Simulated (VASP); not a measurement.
# LiMnTe2 (P3m1) in VASP: single point with LDA

Aim: the single point of LiMnTe2 with LDA.

Everything below comes from runs of VASP 6.6.1. Logs are shortened: lines on timing, memory, paths and dates and some standing lists are left out, and cuts for length are marked.

## (1) The cell of the first run

Symmetry: P3m1, No. 156, trigonal system. The conventional cell has a = 4.325 Å, b = 4.325 Å, c = 7.213 Å, α = 90.00°, β = 90.00°, γ = 120.00°. Li (site symmetry 3m) has 6 Te at 2.89 to 3.25 Å within 3.8 Å. Within 3.3 Å of Mn (site symmetry 3m) lie 4 Te at 2.54 to 2.75 Å. Within 3.3 Å of Te (site symmetry 3m) lie 1 Mn at 2.54 Å and 3 Li at 2.89 Å. Te (site symmetry 3m) has 3 Mn at 2.75 Å and 3 Li at 3.25 Å within 3.6 Å.

## (2) Single point, LDA, collinear spin, ferromagnetic start

Input file INCAR:

```
SYSTEM = LiMnTe2
PREC = Accurate ; ENCUT = 520
EDIFF = 1E-6 ; ISMEAR = -1
SIGMA = 0.1 ; LREAL = .False.
LASPH = .True. ; NELM = 150
ALGO = Normal ; ISIF = 2
LWAVE = .False. ; LCHARG = .False.
ISPIN = 2 ; MAGMOM = 0 3.8 0 0
LORBIT = 11 ; LMAXMIX = 4
NBANDS = 26
```

Input file KPOINTS:

```
Automatic mesh
0
Gamma
  6 6 4
  0 0 0
```

Input file POSCAR:

```
LiMnTe2
1.0
    4.3254894600      0.0000000000      0.0000000000
   -2.1627447300      3.7459837500      0.0000000000
    0.0000000000      0.0000000000      7.2134930000
Li Mn Te
1 1 2
Direct
    0.0000000000      0.0000000000      0.7969710000
    0.3333333300      0.6666666700      0.3487700000
    0.3333333300      0.6666666700      0.9973020000
    0.6666666700      0.3333333300      0.5096570000
```

Potentials or basis: VASP PAW LDA potentials, release 64 (Li_sv, Mn_pv, Te).

The run is started by

```
$ cat potpaw_LDA.64/Li_sv/POTCAR potpaw_LDA.64/Mn_pv/POTCAR potpaw_LDA.64/Te/POTCAR > POTCAR
$ mpirun -np 1 vasp_std > vasp.out
```

OUTCAR:

```text
SYSTEM = LiMnTe2
   PREC = Accurate
   ENCUT = 520
   EDIFF = 1E-6
   ISMEAR = -1
   LREAL = .False.
   LASPH = .True.
   NELM = 150
   ISIF = 2
   ISPIN = 2
   LORBIT = 11

 ion  position               nearest neighbor table
   1  0.000  0.000  0.797-   3 2.89   3 2.89   3 2.89
   2  0.333  0.667  0.349-   3 2.54   4 2.75   4 2.75   4 2.75
   3  0.333  0.667  0.997-   2 2.54   1 2.89   1 2.89   1 2.89
   4  0.667  0.333  0.510-   2 2.75   2 2.75   2 2.75

  LATTYP: Found a hexagonal cell.
 ALAT       =     4.3254894600
 C/A-ratio  =     1.6676709230

  Lattice vectors:

 A1 = (   4.3254894600,   0.0000000000,   0.0000000000)
 A2 = (  -2.1627447300,   3.7459837500,   0.0000000000)
 A3 = (   0.0000000000,   0.0000000000,   7.2134930000)

Analysis of symmetry for initial positions (statically):
=====================================================================
 Subroutine PRICEL returns:
 Original cell was already a primitive cell.

 Routine SETGRP: Setting up the symmetry group for a
 hexagonal supercell.

 Subroutine GETGRP returns: Found  6 space group operations
 (whereof  6 operations were pure point group operations)
 out of a pool of 24 trial point group operations.

The static configuration has the point symmetry C_3v.

Analysis of symmetry for dynamics (positions and initial velocities):
=====================================================================
 Subroutine PRICEL returns:
 Original cell was already a primitive cell.

 Routine SETGRP: Setting up the symmetry group for a
 hexagonal supercell.

 Subroutine GETGRP returns: Found  6 space group operations
 (whereof  6 operations were pure point group operations)
 out of a pool of 24 trial point group operations.

The dynamic configuration has the point symmetry C_3v.

Analysis of structural, dynamic, and magnetic symmetry:
=====================================================================
 Subroutine PRICEL returns:
 Original cell was already a primitive cell.

 Routine SETGRP: Setting up the symmetry group for a
 hexagonal supercell.

 Subroutine GETGRP returns: Found  6 space group operations
 (whereof  6 operations were pure point group operations)
 out of a pool of 24 trial point group operations.

The overall configuration has the point symmetry C_3v.

 Subroutine INISYM returns: Found  6 space group operations
 (whereof  6 operations are pure point group operations),
 and found     1 'primitive' translations

[... 123 lines left out ...]
   LHFCALC =     F    Hartree Fock is set to
   AEXX    =    0.0000 exact exchange contribution
   IVDW    =     0    specifies the selected vdW correction
   LEPSILON=     F    determine dielectric tensor
   LRPA    =     F    only Hartree local field effects (RPA)
 spin polarized calculation
  energy-cutoff  :      520.00
  volume of cell :      116.88
 maximum number of plane-waves:      3164
   NGX = 17   NGY = 17   NGZ = 27

 number of electron      27.9999995 magnetization       4.0552311

 Free energy of the ion-electron system (eV)
  ---------------------------------------------------
  ext. energy  EPLUGINS =         0.00000000
  ---------------------------------------------------
  free energy    TOTEN  =       -19.95602724 eV

  energy without entropy =      -19.87973047  energy(sigma->0) =      -19.91787885

 E-fermi :   3.1690     XC(G=0):  -8.7637

 val. band max:        3.1579841405   @ k =   0.1667   0.1667   0.5000
 cond. band min:       3.1957616172   @ k =   0.3333   0.0000   0.5000
 fundamental gap:      0.0377774767
 Fermi energy:         3.1690166225

 spin component 1

 k-point     1 :       0.0000    0.0000    0.0000
  band No.  band energies     occupation
      1     -46.3935      1.00000
      2     -46.3935      1.00000
      3     -46.2500      1.00000
      4     -41.9792      1.00000
      5      -8.0498      1.00000
      6      -6.9654      1.00000
[... 685 lines left out ...]
     25      11.6101      0.00000
     26      12.0047      0.00000
 Fermi energy:         3.1690166225

 spin component 2

 k-point     1 :       0.0000    0.0000    0.0000
  band No.  band energies     occupation
      1     -42.6042      1.00000
      2     -42.5966      1.00000
      3     -42.5966      1.00000
      4     -41.9677      1.00000
      5      -7.9639      1.00000
      6      -7.0078      1.00000
[... 685 lines left out ...]
     25      11.6012      0.00000
     26      12.4730      0.00000

------------------------ aborting loop because EDIFF is reached ----------------------------------------

  FORCE on cell =-STRESS in cart. coord.  units (eV):
  Direction    XX          YY          ZZ          XY          YZ          ZX
  --------------------------------------------------------------------------------------
  -------------------------------------------------------------------------------------
  Total       -3.2533816     -3.2533816     -3.4483153     -0.0000000      0.0000000      0.0000000
  in kB      -44.5963002    -44.5963000    -47.2683880     -0.0000000      0.0000000      0.0000000
  external PRESSURE =     -45.4869961 kB  Pullay stress =       0.0000000 kB

 VOLUME and BASIS-vectors are now :
 -----------------------------------------------------------------------------
  energy-cutoff  :      520.00
  volume of cell :      116.88
      direct lattice vectors                 reciprocal lattice vectors
     4.325489460  0.000000000  0.000000000     0.231187709  0.133476286  0.000000000
    -2.162744730  3.745983750  0.000000000     0.000000000  0.266952573  0.000000000
     0.000000000  0.000000000  7.213493000     0.000000000  0.000000000  0.138629094

 POSITION                                       TOTAL-FORCE (eV/Angst)
 -----------------------------------------------------------------------------------
      0.00000      0.00000      5.74894         0.000000     -0.000000      0.109652
     -0.00000      2.49732      2.51585        -0.000000      0.000000      0.087532
     -0.00000      2.49732      7.19403        -0.000000     -0.000000      0.305011
      2.16274      1.24866      3.67641         0.000000     -0.000000     -0.502195
 -----------------------------------------------------------------------------------
    total drift:                                0.000022     -0.000013      0.001621

  FREE ENERGIE OF THE ION-ELECTRON SYSTEM (eV)
  ---------------------------------------------------
  free  energy   TOTEN  =       -19.9560272432 eV

  energy  without entropy=      -19.8797304660  energy(sigma->0) =      -19.91787885

 total charge

# of ion       s       p       d       tot
------------------------------------------
    1        2.009   0.045   0.000   2.054
    2        0.287   6.186   4.949  11.423
    3        1.373   2.012   0.016   3.401
    4        1.365   2.027   0.023   3.414
--------------------------------------------------
tot          5.034  10.270   4.988  20.291

 magnetization (x)

# of ion       s       p       d       tot
------------------------------------------
    1        0.003   0.001   0.000   0.004
    2        0.040   0.041   3.766   3.848
    3       -0.001  -0.123   0.006  -0.119
    4        0.006  -0.043   0.011  -0.025
--------------------------------------------------
tot          0.048  -0.124   3.783   3.708
```

Run time: 5.8 min. Hardware: 1 thread of AMD EPYC 7R13, shared host; peak memory 0.25 GiB.

What came out:

```yaml
Free_energy: -19.9560 eV
Largest_force: 0.502 eV/Å
Net_moment: 4.06 μB per cell
Site_moments: Li +0.00; Mn +3.85; Te -0.12, -0.03 μB
Valence_electrons_inside_the_program's_atomic_spheres: Li 2.05; Mn 11.42; Te 3.40, 3.41
```

Forces on the atoms (eV/Å):
```
Li   0.000  0.000  0.110
Mn   0.000  0.000  0.088
Te   0.000  0.000  0.305
Te   0.000  0.000 -0.502
```

Levels at points of the mesh, in eV from the Fermi level:
Spin up:
```tsv
k point	band 12	band 13	band 14	band 15	band 16	band 17	band 18	band 19	band 20	band 21
(0.00, 0.00, 0.00)	-2.43	0.06	0.06	0.75	0.83	0.83	2.33	4.32	5.50	5.50
(0.50, 0.00, 0.00)	-2.33	-1.81	-1.51	-1.20	-0.79	0.40	3.03	4.51	4.65	5.31
(0.00, 0.00, 0.50)	-2.44	-0.67	0.21	0.21	0.71	0.71	3.05	4.92	5.02	5.02
(0.50, 0.00, 0.50)	-2.33	-1.93	-0.87	-0.83	-0.39	-0.13	2.89	3.37	5.09	5.26
```
Spin down:
| k point | band 8 | band 9 | band 10 | band 11 | band 12 | band 13 | band 14 | band 15 | band 16 | band 17 |
| --- | --- | --- | --- | --- | --- | --- | --- | --- | --- | --- |
| (0.00, 0.00, 0.00) | -1.59 | -1.59 | -1.25 | -0.08 | -0.08 | 1.02 | 1.02 | 2.07 | 2.30 | 2.30 |
| (0.50, 0.00, 0.00) | -2.54 | -2.38 | -1.91 | -1.53 | -0.69 | 0.76 | 0.96 | 1.02 | 1.10 | 1.87 |
| (0.00, 0.00, 0.50) | -2.32 | -1.60 | -1.60 | -0.12 | -0.12 | 1.16 | 1.16 | 1.51 | 2.25 | 2.25 |
| (0.50, 0.00, 0.50) | -2.96 | -1.92 | -1.74 | -1.18 | -0.61 | 0.86 | 0.98 | 1.07 | 1.32 | 1.57 |

Caveat: the cutoff is under 1.25 times the usual one of these potentials, so pressure, stress and relaxed cells hold a basis-set (Pulay) error; spin-orbit coupling is left out, which moves the levels of the heavy elements; a cell with one magnetic atom can't hold antiferromagnetic order, which such compounds often take; semilocal functionals often make such compounds metallic where correlation or magnetic order opens a gap, which also shifts bond lengths.
